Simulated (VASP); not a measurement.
# WCl4 (C2/m) in VASP: single point with PBEsol

Aim: the single point of WCl4 with PBEsol.

Program: VASP 6.6.1. These are calculated values, not measurements. Logs are shortened: lines on timing, memory, paths and dates and some standing lists are left out, and cuts for length are marked.

### 1 The cell of the first run

Symmetry: C2/m, No. 12, monoclinic system. The conventional cell has a = 12.186 Å, b = 6.467 Å, c = 8.289 Å, α = 90.00°, β = 130.82°, γ = 90.00°. Within 3.0 Å of W (site symmetry 2) lie 6 Cl at 2.29 to 2.52 Å and 1 W at 2.63 Å. Within 3.3 Å of Cl (site symmetry m) lie 2 W at 2.52 Å and 7 Cl at 3.25 to 3.28 Å. Cl (site symmetry m) has 2 W at 2.36 Å within 3.1 Å. Cl (site symmetry 1) has 1 W at 2.29 Å and 1 Cl at 3.08 Å within 3.1 Å.

### 2 Single point, PBEsol

File INCAR:

```
PREC = Accurate ; ENCUT = 500
EDIFF = 1E-6 ; ISMEAR = 0
SIGMA = 0.1 ; LREAL = F
LASPH = T ; NELM = 120
ALGO = Normal ; ISIF = 2
LWAVE = F ; LCHARG = F
GGA = PS ; NBANDS = 53
GGA_COMPAT = F
```

File KPOINTS:

```
Automatic mesh
0
Gamma
  4 4 4
```

File POSCAR:

```
WCl4
1.0
    6.0929645500     -3.2334896600      0.0000000000
    6.0929645500      3.2334896600      0.0000000000
   -5.4183480300      0.0000000000      6.2724602900
W Cl
2 8
Direct
    0.7964490800      0.2035509200      0.0000000000
    0.2035509200      0.7964490800      0.0000000000
    0.3232829900      0.3232829900      0.8471623700
    0.7879829000      0.7879829000      0.8167443700
    0.7400476600      0.2166722600      0.7049903600
    0.2166722600      0.7400476600      0.7049903600
    0.7833277400      0.2599523400      0.2950096400
    0.2599523400      0.7833277400      0.2950096400
    0.2120171000      0.2120171000      0.1832556300
    0.6767170100      0.6767170100      0.1528376300
```

Potentials or basis: VASP PAW PBE potentials, release 64 (W_sv, Cl).

Command:

```bash
> cat potpaw_PBE.64/W_sv/POTCAR potpaw_PBE.64/Cl/POTCAR > POTCAR
> mpirun -np 1 vasp_std > vasp.out
```

OUTCAR:

```text
PREC = Accurate
   ENCUT = 500
   EDIFF = 1E-6
   ISMEAR = 0
   LREAL = F
   LASPH = T
   NELM = 120
   ISIF = 2
   GGA = PS

 ion  position               nearest neighbor table
   1  0.796  0.204  0.000-   5 2.29   7 2.29   4 2.36   9 2.36   3 2.52  10 2.52   2 2.63
   2  0.204  0.796  0.000-   6 2.29   8 2.29   4 2.36   9 2.36   3 2.52  10 2.52   1 2.63
   3  0.323  0.323  0.847-   1 2.52   2 2.52
   4  0.788  0.788  0.817-   1 2.36   2 2.36
   5  0.740  0.217  0.705-   1 2.29
   6  0.217  0.740  0.705-   2 2.29
   7  0.783  0.260  0.295-   1 2.29
   8  0.260  0.783  0.295-   2 2.29
   9  0.212  0.212  0.183-   1 2.36   2 2.36
  10  0.677  0.677  0.153-   1 2.52   2 2.52

  LATTYP: Found a base centered monoclinic cell.
 ALAT       =    12.1859291000
 B/A-ratio  =     0.5306923475
 C/A-ratio  =     0.6801846772
 COS(beta)  =    -0.6537043966

  Lattice vectors:

 A1 = (   6.0929645500,  -3.2334896600,   0.0000000000)
 A2 = (   6.0929645500,   3.2334896600,   0.0000000000)
 A3 = (  -5.4183480300,   0.0000000000,   6.2724602900)

Analysis of symmetry for initial positions (statically):
=====================================================================
 Subroutine PRICEL returns:
 Original cell was already a primitive cell.

 Routine SETGRP: Setting up the symmetry group for a
 base centered monoclinic supercell.

 Subroutine GETGRP returns: Found  4 space group operations
 (whereof  4 operations were pure point group operations)
 out of a pool of  4 trial point group operations.

The static configuration has the point symmetry C_2h.

Analysis of symmetry for dynamics (positions and initial velocities):
=====================================================================
 Subroutine PRICEL returns:
 Original cell was already a primitive cell.

 Routine SETGRP: Setting up the symmetry group for a
 base centered monoclinic supercell.

 Subroutine GETGRP returns: Found  4 space group operations
 (whereof  4 operations were pure point group operations)
 out of a pool of  4 trial point group operations.

The dynamic configuration has the point symmetry C_2h.

 Subroutine INISYM returns: Found  4 space group operations
 (whereof  4 operations are pure point group operations),
 and found     1 'primitive' translations

----------------------------------------------------------------------------------------

                                     Primitive cell

  volume of cell :     247.1542

  direct lattice vectors                    reciprocal lattice vectors
     6.092964550 -3.233489660  0.000000000     0.082061859 -0.154631699  0.070887609
     6.092964550  3.233489660  0.000000000     0.082061859  0.154631699  0.070887609
    -5.418348030  0.000000000  6.272460290     0.000000000  0.000000000  0.159427075

  length of vectors
     6.897801997  6.897801997  8.288682251     0.188865466  0.188865466  0.159427075

  position of ions in fractional coordinates (direct lattice)
     0.796449080  0.203550920  0.000000000
     0.203550920  0.796449080  0.000000000
     0.323282990  0.323282990  0.847162370
     0.787982900  0.787982900  0.816744370
     0.740047660  0.216672260  0.704990360
     0.216672260  0.740047660  0.704990360
     0.783327740  0.259952340  0.295009640
     0.259952340  0.783327740  0.295009640
     0.212017100  0.212017100  0.183255630
     0.676717010  0.676717010  0.152837630

  ion indices of the primitive-cell ions
   primitive index   ion index
                 1           1
                 2           2
                 3           3
                 4           4
                 5           5
                 6           6
                 7           7
                 8           8
                 9           9
                10          10

----------------------------------------------------------------------------------------

 KPOINTS: Automatic mesh

Automatic generation of k-mesh.
 Grid dimensions read from file:
 generate k-points for:    4    4    4

 Generating k-lattice:

  Cartesian coordinates                     Fractional coordinates (reciprocal lattice)
     0.020515465 -0.038657925  0.017721902     0.250000000  0.000000000 -0.000000000
     0.020515465  0.038657925  0.017721902     0.000000000  0.250000000 -0.000000000
     0.000000000  0.000000000  0.039856769     0.000000000  0.000000000  0.250000000

  Length of vectors
     0.047216367  0.047216367  0.039856769

  Shift w.r.t. Gamma in fractional coordinates (k-lattice)
     0.000000000  0.000000000  0.000000000

 Subroutine IBZKPT returns following result:
 ===========================================

 Found     24 irreducible k-points:

 Following reciprocal coordinates:
            Coordinates               Weight
  0.000000  0.000000  0.000000      1.000000
  0.250000  0.000000 -0.000000      4.000000
  0.500000  0.000000 -0.000000      2.000000
  0.250000  0.250000 -0.000000      2.000000
  0.500000  0.250000 -0.000000      4.000000
 -0.250000  0.250000  0.000000      2.000000
[... 16 lines left out ...]
 -0.250000  0.250000  0.500000      2.000000
  0.500000  0.500000  0.500000      1.000000
   k-points           NKPTS =     24   k-points in BZ     NKDIM =     24   number of bands    NBANDS=     53
   number of dos      NEDOS =    301   number of ions     NIONS =     10
   total plane-waves  NPLWV = 150000
   dimension x,y,z NGX =    50 NGY =   50 NGZ =   60
   dimension x,y,z NGXF=   100 NGYF=  100 NGZF=  120
   ions per type =               2   8
   NGX,Y,Z   is equivalent  to a cutoff of  12.05, 12.05, 12.03 a.u.
   NGXF,Y,Z  is equivalent  to a cutoff of  24.10, 24.10, 24.07 a.u.
 SYSTEM =  unknown system
   PREC   = accura    normal or accurate (medium, high low for compatibility)
   ISTART =      0    job   : 0-new  1-cont  2-samecut
   ICHARG =      2    charge: 1-file 2-atom 10-const
   ISPIN  =      1    spin polarized calculation?
   LNONCOLLINEAR =      F non collinear calculations
   LSORBIT =      F    spin-orbit coupling
   LASPH  =      T    aspherical Exc in radial PAW
   ENCUT  =  500.0 eV  36.75 Ry    6.06 a.u.  12.58 12.58 15.11*2*pi/ulx,y,z
   NELM   =    120;   NELMIN=  2; NELMDL= -5     # of ELM steps
   EDIFF  = 0.1E-05   stopping-criterion for ELM
   LREAL  =      F    real-space projection
   EDIFFG = 0.1E-04   stopping-criterion for IOM
   NSW    =      0    number of steps for IOM
   IBRION =     -1    ionic relax: 0-MD 1-quasi-New 2-CG
   NFREE  =      0    steps in history (QN), initial steepest desc. (CG)
   ISIF   =      2    stress and relaxation
   ISYM   =      2    0-nonsym 1-usesym 2-fastsym
   POTIM  = 0.5000    time-step for ionic-motion
   TEBEG  =    0.0;   TEEND  =   0.0 temperature during run
   PSTRESS=    0.0 pullay stress
   NELECT =      84.0000    total number of electrons
   NUPDOWN=      -1.0000    fix difference up-down
   EMIN   =  10.00;   EMAX   =-10.00  energy-range for DOS
   EFERMI =   0.00;   METHOD = LEGACY
   ISMEAR =     0;   SIGMA  =   0.10  broadening in eV -4-tet -1-fermi 0-gaus
   EFERMI_NEDOS =   21; number of points for ismear=-14 and -15
   IALGO  =     38    algorithm
   IMIX   =      4    mixing-type and parameters
     AMIX     =   0.40;   BMIX     =  1.00
     AMIX_MAG =   1.60;   BMIX_MAG =  1.00
  volume/ion in A,a.u.               =      24.72       166.79
  Fermi-wavevector in a.u.,A,eV,Ry     =   1.142471  2.158957 17.758873  1.305240
  Thomas-Fermi vector in A             =   2.279169
   LORBIT       =      0    0 simple, 1 ext, 2 COOP (PROOUT), +10 PAW based schemes
   GGA     = PS    functional components
   LHFCALC =     F    Hartree Fock is set to
   AEXX    =    0.0000 exact exchange contribution
   IVDW    =     0    specifies the selected vdW correction
   LEPSILON=     F    determine dielectric tensor
   LRPA    =     F    only Hartree local field effects (RPA)
 non-spin polarized calculation
 Gauss-broadening in eV      SIGMA  =   0.10
  energy-cutoff  :      500.00
  volume of cell :      247.15
 maximum number of plane-waves:      6298
   NGX = 25   NGY = 25   NGZ = 31

 number of electron      83.9999998 magnetization

 Free energy of the ion-electron system (eV)
  ---------------------------------------------------
  ext. energy  EPLUGINS =         0.00000000
  ---------------------------------------------------
  free energy    TOTEN  =       -52.12660495 eV

  energy without entropy =      -52.12417868  energy(sigma->0) =      -52.12539182

 E-fermi :   2.8929     XC(G=0):  -8.9347

 val. band max:        2.7630670179   @ k =   0.5000   0.5000  -0.0000
 cond. band min:       3.0307292760   @ k =   0.5000   0.5000   0.5000
 fundamental gap:      0.2676622580
 Fermi energy:         2.8929021424

 k-point     1 :       0.0000    0.0000    0.0000
  band No.  band energies     occupation
      1     -72.5168      2.00000
      2     -72.4699      2.00000
      3     -37.0260      2.00000
      4     -36.9312      2.00000
      5     -36.7278      2.00000
      6     -36.7069      2.00000
[... 45 lines left out ...]
     52       8.6034      0.00000
     53       8.6493      0.00000

 k-point     2 :       0.2500    0.0000   -0.0000
  band No.  band energies     occupation
      1     -72.5167      2.00000
      2     -72.4700      2.00000
      3     -37.0248      2.00000
      4     -36.9324      2.00000
      5     -36.7273      2.00000
      6     -36.6995      2.00000
[... 45 lines left out ...]
     52       8.8786      0.00000
     53       9.2112      0.00000
[... 1174 lines left out ...]
     52       9.9965      0.00000
     53      10.1554      0.00000

 k-point    24 :       0.5000    0.5000    0.5000
  band No.  band energies     occupation
      1     -72.5168      2.00000
      2     -72.4699      2.00000
      3     -37.0260      2.00000
      4     -36.9312      2.00000
      5     -36.7278      2.00000
      6     -36.7069      2.00000
[... 45 lines left out ...]
     52       9.3562      0.00000
     53       9.4660      0.00000

------------------------ aborting loop because EDIFF is reached ----------------------------------------

  FORCE on cell =-STRESS in cart. coord.  units (eV):
  Direction    XX          YY          ZZ          XY          YZ          ZX
  --------------------------------------------------------------------------------------
  -------------------------------------------------------------------------------------
  Total       -1.8512056     -2.6503923     -1.7754995      0.0000000      0.0000000     -0.0865265
  in kB      -12.0004404    -17.1811687    -11.5096757      0.0000000      0.0000000     -0.5609078
  external PRESSURE =     -13.5637616 kB  Pullay stress =       0.0000000 kB

 VOLUME and BASIS-vectors are now :
 -----------------------------------------------------------------------------
  energy-cutoff  :      500.00
  volume of cell :      247.15
      direct lattice vectors                 reciprocal lattice vectors
     6.092964550 -3.233489660  0.000000000     0.082061859 -0.154631699  0.070887609
     6.092964550  3.233489660  0.000000000     0.082061859  0.154631699  0.070887609
    -5.418348030  0.000000000  6.272460290     0.000000000  0.000000000  0.159427075

 POSITION                                       TOTAL-FORCE (eV/Angst)
 -----------------------------------------------------------------------------------
      6.09296     -1.91713      0.00000        -0.000000      0.279572      0.000000
      6.09296      1.91713      0.00000         0.000000     -0.279572      0.000000
     -0.65072      0.00000      5.31379         0.199101      0.000000      0.145867
      5.17690      0.00000      5.12300         0.220037      0.000000      0.161599
      2.00938     -1.69233      4.42202        -0.108254     -0.060168      0.156064
      2.00938      1.69233      4.42202        -0.108254      0.060168      0.156064
      4.75820     -1.69233      1.85044         0.108254     -0.060168     -0.156064
      4.75820      1.69233      1.85044         0.108254      0.060168     -0.156064
      1.59068      0.00000      1.14946        -0.220037      0.000000     -0.161599
      7.41830      0.00000      0.95867        -0.199101      0.000000     -0.145867
 -----------------------------------------------------------------------------------
    total drift:                               -0.000000     -0.000000      0.000000

  FREE ENERGIE OF THE ION-ELECTRON SYSTEM (eV)
  ---------------------------------------------------
  free  energy   TOTEN  =       -52.1266049494 eV

  energy  without entropy=      -52.1241786830  energy(sigma->0) =      -52.12539182
```

It took 7 min on 1 thread of Oxide Virtual Turin-like, shared host; peak memory 0.49 GiB.

What came out:

| Property | Result |
| --- | --- |
| Free energy | -52.1266 eV |
| Pressure | -1.4 GPa |
| Largest force | 0.280 eV/Å |
| Band gap on the k mesh | 0.27 eV (least direct gap 0.36 eV) |

Forces in eV/Å, atoms in the order of the input:
```
W    0.000  0.280  0.000
W    0.000 -0.280  0.000
Cl   0.199  0.000  0.146
Cl   0.220  0.000  0.162
Cl  -0.108 -0.060  0.156
Cl  -0.108  0.060  0.156
Cl   0.108 -0.060 -0.156
Cl   0.108  0.060 -0.156
Cl  -0.220  0.000 -0.162
Cl  -0.199  0.000 -0.146
```

Caveat: the PAW data sets were made with another functional, which shifts forces and pressure a little; spin-orbit coupling is left out, which moves the levels of the heavy elements. A k mesh can miss the band edges.
